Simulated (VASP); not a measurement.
**GaBiAs2 with PBEsol: from relaxation to properties**

Aim: relax GaBiAs2, then compute properties on the relaxed cell. The steps: rough relaxation of the start cell, full relaxation (PBEsol), second relaxation, density, ELF and potential (PBEsol), bands along the symmetry lines (PBEsol), density of states (PBEsol) and band structure (HSE06). The cell is invented: it takes the structure of COD entry 9008845, GaAs (space group 216 there), with some of its atoms replaced by other elements, volume scaled by an estimate. It may not be a known or stable phase.

Main program and level: VASP 6.6.1; PBEsol; plane waves and PAW (Bi_d, As, Ga_d), in the first sound run; inputs show where later runs differ.

### Step 1. Set-up

Before any relaxation, the start is as follows. The structure is trigonal, space group R3m (No. 160). Conventional cell: a = 4.170 Å, b = 4.170 Å, c = 20.427 Å, α = 90.00°, β = 90.00°, γ = 120.00°. Nearest to Bi lie 4 As at 2.55 Å. Nearest to As lie 3 Ga at 2.55 Å and 1 Bi at 2.55 Å. Nearest to As lie 3 Bi at 2.55 Å and 1 Ga at 2.55 Å. Ga has 4 As at 2.55 Å nearest. It derives from GaAs. it takes the structure of COD entry 9008845, GaAs (space group 216 there), with some of its atoms replaced by other elements, volume scaled by an estimate. Farther neighbours are not listed.

As a file:

```xyz
4
Lattice="2.0848 1.2036 6.8088 -2.0848 1.2036 6.8088 0.0000 -2.4073 6.8088" Properties=species:S:1:pos:R:3 pbc="T T T"
Bi    0.0000    0.0000   10.2133
As    0.0000    0.0000   12.7666
As    0.0000    0.0000    2.5533
Ga    0.0000    0.0000    0.0000
```

### Step 2. Rough relaxation of the start cell

The start is only an estimate, so a cheap relaxation brings it near a minimum before any careful run. PBEsol restores the gradient expansion of exchange and is tuned for the cells of solids.

INCAR

```
SYSTEM = GaBiAs2
PREC = Normal
ENCUT = 400
EDIFF = 1E-05
NELM = 60
ISMEAR = -1
SIGMA = 0.05
LREAL = .FALSE.
ALGO = Fast
GGA = PS
NBANDS = 25
LORBIT = 11
LWAVE = .FALSE.
LCHARG = .FALSE.
KPAR = 2
IBRION = 2
NSW = 40
ISIF = 3
EDIFFG = -0.04
```

POSCAR

```
GaBiAs2
1.0
    2.0847750000      1.2036460000      6.8088480000
   -2.0847750000      1.2036460000      6.8088480000
    0.0000000000     -2.4072910000      6.8088480000
Bi As Ga
1 2 1
Direct
    0.5000000000      0.5000000000      0.5000000000
    0.6250000000      0.6250000000      0.6250000000
    0.1250000000      0.1250000000      0.1250000000
    0.0000000000      0.0000000000      0.0000000000
```

KPOINTS

```
Automatic mesh
0
Gamma
5 5 5
0 0 0
```

PAW data sets: Bi_d, As and Ga_d (PBE family, release 64).

Launch:

```sh
$ mpirun -np 2 vasp_std
```

Output:

```text
[banner, memory and clock lines left out]
running    2 mpi-ranks, on    1 nodes
 distrk:  each k-point on    1 cores,    2 groups
 distr:  one band on    1 cores,    1 groups

 POSCAR found type information on POSCAR BiAsGa
 POSCAR found :  3 types and       4 ions
|                                                                             |
|               ----> ADVICE to this user running VASP <----                  |
|                                                                             |
|     You enforced a specific xc type in the INCAR file but a different       |
|     [... a line on the potential file left out ...]
|     I HOPE YOU KNOW WHAT YOU ARE DOING!                                     |
|                                                                             |

 LDA part: xc-table for (Slater+PW92), standard interpolation
 POSCAR, INCAR and KPOINTS ok, starting setup
 FFT: planning ... GRIDC
 FFT: planning ... GRID_SOFT
 FFT: planning ... GRID
 WAVECAR not read
 entering main loop
       N       E                     dE             d eps       ncg     rms          rms(c)
DAV:   1     0.282702274977E+03    0.28270E+03   -0.16523E+04   974   0.159E+03
DAV:   2     0.132429562356E+02   -0.26946E+03   -0.26438E+03   991   0.395E+02
DAV:   3    -0.156919057983E+02   -0.28935E+02   -0.28602E+02  1241   0.130E+02
DAV:   4    -0.166372311643E+02   -0.94533E+00   -0.94342E+00  1101   0.256E+01
DAV:   5    -0.166693405059E+02   -0.32109E-01   -0.32100E-01  1460   0.433E+00    0.452E+00
RMM:   6    -0.162859152359E+02    0.38343E+00   -0.51528E-01  1051   0.437E+00    0.261E+00
RMM:   7    -0.162322824096E+02    0.53633E-01   -0.35385E-01  1062   0.238E+00    0.858E-01
RMM:   8    -0.162247401358E+02    0.75423E-02   -0.34571E-02  1073   0.163E+00    0.157E-01
RMM:   9    -0.162253442552E+02   -0.60412E-03   -0.10422E-02  1273   0.731E-01    0.711E-02
RMM:  10    -0.162255292614E+02   -0.18501E-03   -0.22481E-03  1371   0.324E-01    0.464E-02
RMM:  11    -0.162255746251E+02   -0.45364E-04   -0.55164E-04  1259   0.161E-01    0.111E-02
RMM:  12    -0.162255847742E+02   -0.10149E-04   -0.20781E-04  1104   0.898E-02    0.625E-03
RMM:  13    -0.162255906253E+02   -0.58512E-05   -0.81606E-05   883   0.618E-02
   1 F= -.16225591E+02 E0= -.16218749E+02  d E =-.162256E+02
 curvature:   0.00 expect dE= 0.000E+00 dE for cont linesearch  0.000E+00
 trial: gam= 0.00000 g(F)=  0.750E+00 g(S)=  0.203E+01 ort = 0.000E+00 (trialstep = 0.100E+01)
 search vector abs. value=  0.278E+01
 bond charge predicted
       N       E                     dE             d eps       ncg     rms          rms(c)
DAV:   1    -0.368925255073E+02   -0.20667E+02   -0.61906E+02  1208   0.436E+02    0.233E+01
RMM:   2    -0.217423726525E+02    0.15150E+02   -0.33533E+01  1120   0.651E+01    0.118E+01
RMM:   3    -0.170987654463E+02    0.46436E+01   -0.22223E+01  1057   0.515E+01    0.182E+00
RMM:   4    -0.170542151480E+02    0.44550E-01   -0.25210E+00  1226   0.130E+01    0.134E+00
RMM:   5    -0.170494655199E+02    0.47496E-02   -0.54709E-01  1318   0.620E+00    0.103E+00
RMM:   6    -0.170358901622E+02    0.13575E-01   -0.16550E-01  1263   0.395E+00    0.489E-01
RMM:   7    -0.170308701274E+02    0.50200E-02   -0.65900E-02  1261   0.229E+00    0.991E-02
RMM:   8    -0.170330451826E+02   -0.21751E-02   -0.25259E-02  1334   0.125E+00    0.126E-01
RMM:   9    -0.170332230854E+02   -0.17790E-03   -0.70273E-03  1341   0.662E-01    0.519E-02
RMM:  10    -0.170334398822E+02   -0.21680E-03   -0.26377E-03  1398   0.340E-01    0.222E-02
RMM:  11    -0.170335018467E+02   -0.61965E-04   -0.99498E-04  1294   0.194E-01    0.194E-02
RMM:  12    -0.170335320285E+02   -0.30182E-04   -0.36098E-04  1015   0.112E-01    0.189E-02
RMM:  13    -0.170335460190E+02   -0.13991E-04   -0.17989E-04   840   0.838E-02    0.848E-03
RMM:  14    -0.170335513779E+02   -0.53588E-05   -0.72891E-05   768   0.546E-02
   2 F= -.17033551E+02 E0= -.17029063E+02  d E =-.807961E+00
[... from here on, the cycles between the ionic steps are left out ...]
   3 F= -.17141476E+02 E0= -.17135943E+02  d E =-.915886E+00
   4 F= -.17259625E+02 E0= -.17254495E+02  d E =-.118149E+00
   5 F= -.17382123E+02 E0= -.17376378E+02  d E =-.240646E+00
   6 F= -.17470476E+02 E0= -.17464135E+02  d E =-.883535E-01
   7 F= -.17492797E+02 E0= -.17490974E+02  d E =-.110674E+00
   8 F= -.17535234E+02 E0= -.17530353E+02  d E =-.153111E+00
   9 F= -.17536342E+02 E0= -.17531592E+02  d E =-.154219E+00
  10 F= -.17567593E+02 E0= -.17564442E+02  d E =-.312507E-01
  11 F= -.17585427E+02 E0= -.17583930E+02  d E =-.490855E-01
  12 F= -.17595994E+02 E0= -.17594614E+02  d E =-.105662E-01
  13 F= -.17615838E+02 E0= -.17614735E+02  d E =-.304103E-01
  14 F= -.17590873E+02 E0= -.17589722E+02  d E =-.544599E-02
  15 F= -.17619195E+02 E0= -.17618178E+02  d E =-.337677E-01
  16 F= -.17629488E+02 E0= -.17628465E+02  d E =-.102924E-01
  17 F= -.17638258E+02 E0= -.17637199E+02  d E =-.190625E-01
  18 F= -.17640666E+02 E0= -.17639576E+02  d E =-.240834E-02
  19 F= -.17643488E+02 E0= -.17642301E+02  d E =-.522998E-02
  20 F= -.17643470E+02 E0= -.17642288E+02  d E =-.521227E-02
  21 F= -.17643794E+02 E0= -.17642607E+02  d E =-.324362E-03
  22 F= -.17643839E+02 E0= -.17642650E+02  d E =-.369088E-03
 curvature:  -0.34 expect dE=-0.103E-03 dE for cont linesearch -0.232E-04
 ZBRENT: increasing intervall
 opt :   0.9071  next Energy=   -17.643901 (dE=-0.431E-03)
 bond charge predicted
       N       E                     dE             d eps       ncg     rms          rms(c)
DAV:   1    -0.176439634181E+02   -0.12248E-03   -0.56791E-03  1112   0.696E-01    0.487E-02
RMM:   2    -0.176439153011E+02    0.48117E-04   -0.27509E-04  1098   0.166E-01    0.210E-02
RMM:   3    -0.176439062583E+02    0.90428E-05   -0.99245E-05   891   0.936E-02
  23 F= -.17643906E+02 E0= -.17642714E+02  d E =-.436409E-03
 curvature:  -0.89 expect dE=-0.564E-03 dE for cont linesearch -0.400E-06
 trial: gam= 0.94778 g(F)=  0.110E-03 g(S)=  0.521E-03 ort =-0.197E-04 (trialstep = 0.401E+00)
 search vector abs. value=  0.137E-02
 reached required accuracy - stopping structural energy minimisation
```

It took 8.8 min on 2 MPI ranks of AMD EPYC 7R43, shared host; peak memory 0.39 GiB.

Lines that name or quote the potential files are left out of all logs, and their timing lines are given in words.

From OUTCAR (step 2):

```text
ion  position               nearest neighbor table
   1  0.500  0.500  0.500-   3 2.55   3 2.55   2 2.55   3 2.55
   2  0.625  0.625  0.625-   4 2.55   4 2.55   1 2.55   4 2.55
   3  0.125  0.125  0.125-   1 2.55   1 2.55   4 2.55   1 2.55
   4  0.000  0.000  0.000-   2 2.55   2 2.55   3 2.55   2 2.55

  LATTYP: Found a trigonal (rhomboedric) cell.
 ALAT       =     7.2218738275
 COS(alpha) =     0.8333333425

 Subroutine GETGRP returns: Found  6 space group operations
 (whereof  6 operations were pure point group operations)

The static configuration has the point symmetry C_3v.

 Found     19 irreducible k-points:

   k-points           NKPTS =     19   k-points in BZ     NKDIM =     19   number of bands    NBANDS=     25

   dimension x,y,z NGX =    36 NGY =   36 NGZ =   36
   dimension x,y,z NGXF=    72 NGYF=   72 NGZF=   72

   ENCUT  =  400.0 eV  29.40 Ry    5.42 a.u.  11.78 11.78 11.78*2*pi/ulx,y,z

   NELECT =      38.0000    total number of electrons

 k-points in reciprocal lattice and weights: Automatic mesh
   0.00000000  0.00000000  0.00000000       0.008
   0.20000000  0.00000000 -0.00000000       0.048
   0.40000000 -0.00000000 -0.00000000       0.048
   0.20000000  0.20000000 -0.00000000       0.048
   0.40000000  0.20000000  0.00000000       0.096
  -0.40000000  0.20000000  0.00000000       0.096
  -0.20000000  0.20000000  0.00000000       0.048
   0.40000000  0.40000000 -0.00000000       0.048
  -0.40000000  0.40000000  0.00000000       0.048
[...]
0.40000000  0.40000000  0.40000000       0.016
  -0.40000000  0.40000000  0.40000000       0.048

 average (electrostatic) potential at core
       1-107.0197       2 -49.9254       3 -50.7447       4 -66.1850

 E-fermi :   3.9527

 k-point     1 :       0.0000    0.0000    0.0000
  band No.  band energies     occupation
    ...
     15       2.2800      2.00000
     16       2.6196      2.00000
     17       2.6196      2.00000
     18       3.4776      1.99985
     19       3.4776      1.99985
     20       4.5335      0.00002
     21       5.2131      0.00000
     22       5.9989      0.00000
     23       5.9989      0.00000
     24       8.2337      0.00000
    ...

 k-point     2 :       0.2000    0.0000   -0.0000
  band No.  band energies     occupation
    ...
     15       0.5496      2.00000
     16       1.9822      2.00000
     17       2.0335      2.00000
     18       2.8024      2.00000
     19       2.9769      2.00000
     20       4.6494      0.00000
     21       6.0354      0.00000
     22       6.6208      0.00000
     23       6.7776      0.00000
     24       8.3924      0.00000
    ...

 k-point     3 :       0.4000   -0.0000   -0.0000
  band No.  band energies     occupation
    ...
     15      -0.3858      2.00000
     16       0.7914      2.00000
     17       1.3564      2.00000
     18       2.0686      2.00000
     19       3.6869      1.99022
     20       4.3581      0.00060
     21       5.6092      0.00000
     22       6.1439      0.00000
     23       6.9861      0.00000
     24       7.5345      0.00000
    ...

  Total       -0.1405306     -0.1405306     -0.0608425      0.0000000     -0.0000000      0.0000000
  in kB       -1.9504646     -1.9504653     -0.8444503      0.0000000     -0.0000001      0.0000000
  external PRESSURE =      -1.5817934 kB  Pullay stress =       0.0000000 kB

  energy-cutoff  :      400.00
  volume of cell :      115.44
      direct lattice vectors                 reciprocal lattice vectors
     2.030089567  1.172073371  8.085784864     0.246294552  0.142198197  0.041224604
    -2.030089567  1.172073371  8.085784864    -0.246294552  0.142198197  0.041224604
     0.000000000 -2.344145594  8.085784832     0.000000000 -0.284396396  0.041224624

 POSITION                                       TOTAL-FORCE (eV/Angst)
 -----------------------------------------------------------------------------------
      0.00000      0.00000     12.14872         0.000000     -0.000000     -0.005285
      0.00000      0.00000     15.52731         0.000000     -0.000000     -0.036687
      0.00000      0.00000      2.59102         0.000000      0.000000      0.023845
      0.00000      0.00000      0.05464         0.000000      0.000000      0.018127
 -----------------------------------------------------------------------------------
    total drift:                               -0.000000     -0.000020     -0.041403

  FREE ENERGIE OF THE ION-ELECTRON SYSTEM (eV)
  ---------------------------------------------------
  free  energy   TOTEN  =       -17.6439062583 eV

  energy  without entropy=      -17.6415224252  energy(sigma->0) =      -17.64271434

 reached required accuracy - stopping structural energy minimisation

 total charge
# of ion       s       p       d       tot
------------------------------------------
    1        1.558   1.303   9.925  12.786
    2        1.235   1.527   0.023   2.785
    3        1.270   1.443   0.031   2.743
    4        0.892   0.755   9.992  11.640
--------------------------------------------------
tot          4.954   5.027  19.971  29.953

[... 3 further parts left out ...]
```

CONTCAR:

```
GaBiAs2
   1.00000000000000
     2.0300895672607431    1.1720733714622109    8.0857848635338563
    -2.0300895672607431    1.1720733714622109    8.0857848635338563
     0.0000000000000000   -2.3441455943820042    8.0857848316265581
  Bi              As              Ga
     1     2     1
Direct
     0.5008263832810856    0.5008263832810856    0.5008263832842317
     0.6401073562465468    0.6401073562465468    0.6401073561423540
     0.1068136394101407    0.1068136394101407    0.1068136395311968
     0.0022526210622268    0.0022526210622268    0.0022526210422171
```

The gap is read on the k-mesh alone, so it is an upper bound where the band edges lie off the mesh. This relaxation is a rough one on cheap settings, only to bring the start near its minimum. The PAW data sets were made with PBE, which is usual practice but a small mismatch for other functionals. After so large a change of volume the plane waves of the start cell no longer fit, so the final stress carries a basis-set error. The run keeps the 6 symmetry operations of its start, so it cannot find a distortion of lower symmetry.

Relaxation path (22 of 23):

```tsv
step	energy less that of the first step (eV)	largest force (eV/Å)	pressure (GPa)	volume (Å³)
1	0.0000	2.9377	11.71	102.51
2	-0.8080	0.6281	-4.17	132.88
3	-0.9159	1.0729	-1.38	123.67
4	-1.0340	0.8231	-0.93	121.06
5	-1.1565	0.5374	0.83	115.22
6	-1.2449	0.2673	0.30	115.34
7	-1.2672	0.5980	-0.42	115.04
8	-1.3096	0.3446	-0.27	115.31
9	-1.3108	0.3837	-0.33	115.29
10	-1.3420	0.4236	0.29	114.12
11	-1.3598	0.5543	1.78	112.05
13	-1.3902	0.4276	1.30	113.30
14	-1.3653	0.1600	0.46	115.02
15	-1.3936	0.3715	1.08	113.66
16	-1.4039	0.3065	0.62	114.44
17	-1.4127	0.1998	-0.33	116.04
18	-1.4151	0.1528	-0.23	115.80
19	-1.4179	0.0783	0.12	115.19
20	-1.4179	0.0768	0.09	115.22
21	-1.4182	0.0532	-0.11	115.36
22	-1.4182	0.0500	-0.07	115.38
23	-1.4183	0.0367	-0.16	115.44
```

```tsv
cell as run	before	after	change
a (Å)	7.222	8.419	+16.6 %
b (Å)	7.222	8.419	+16.6 %
c (Å)	7.222	8.419	+16.6 %
α (°)	33.56	27.91	-16.8 %
β (°)	33.56	27.91	-16.8 %
γ (°)	33.56	27.91	-16.8 %
volume (Å³/atom)	25.63	28.86	+12.6 %
```

The atoms that moved most (Å, as changes of fractional coordinates times the final cell):

```tsv
atom	dx	dy	dz	length
As3	0.000	0.000	-0.441	0.441
As2	0.000	0.000	0.366	0.366
Ga4	0.000	0.000	0.055	0.055
Bi1	0.000	0.000	0.020	0.020
```

The relaxed structure:

```
Bi As Ga
1.0
     2.03009    1.17207    8.08578
    -2.03009    1.17207    8.08578
     0.00000   -2.34415    8.08578
Bi As Ga
1 2 1
Cartesian
  0.0000 0.0000 12.1487
  0.0000 0.0000 15.5273
  0.0000 0.0000 2.5910
  0.0000 0.0000 0.0546
```

Numbers from this step:

| Quantity | Value |
| --- | --- |
| electrons | 38 |
| bands | 25 |
| irreducible k-points | 19 |
| symmetry operations | 6 |
| free energy (TOTEN) | -17.64 eV |
| energy at zero smearing | -17.64 eV |
| Fermi energy | 3.953 eV |
| pressure | -0.1582 GPa |
| metallic | no |
| valence top at k | -0.4, 0.4, 0.4 |
| conduction bottom at k | -0.4, -0.4, 0.2 |
| least direct gap at k | 0.4, 0, 0 |
| SCF cycles over all ionic steps | 187 |
| gap on the k-mesh | 0.3148 eV |
| least direct gap on the k-mesh | 0.6712 eV |

It ends with a largest force of 0.037 eV/Å and a pressure of -0.16 GPa.

(Part 1 of 4 ends here.)

[Lines on the potential files, build, host, timing and source positions are cut from VASP's logs without a mark.]

[Logs are printed without paths, hosts, clocks, repeated set-up lines and the standing remarks that a program may print on its own settings, such as how far it seeks lower states.]

[Hosts, paths, dates, database ids (printed as entryN), source tags and the programs' standing remarks are cut or masked in the printed files.]

[A measured line is paired with the nearest computed mode of its activity, which favours agreement.]

[In band tables of VASP the shares of atoms and orbitals are scaled to a sum of 1 inside the atoms' spheres.]
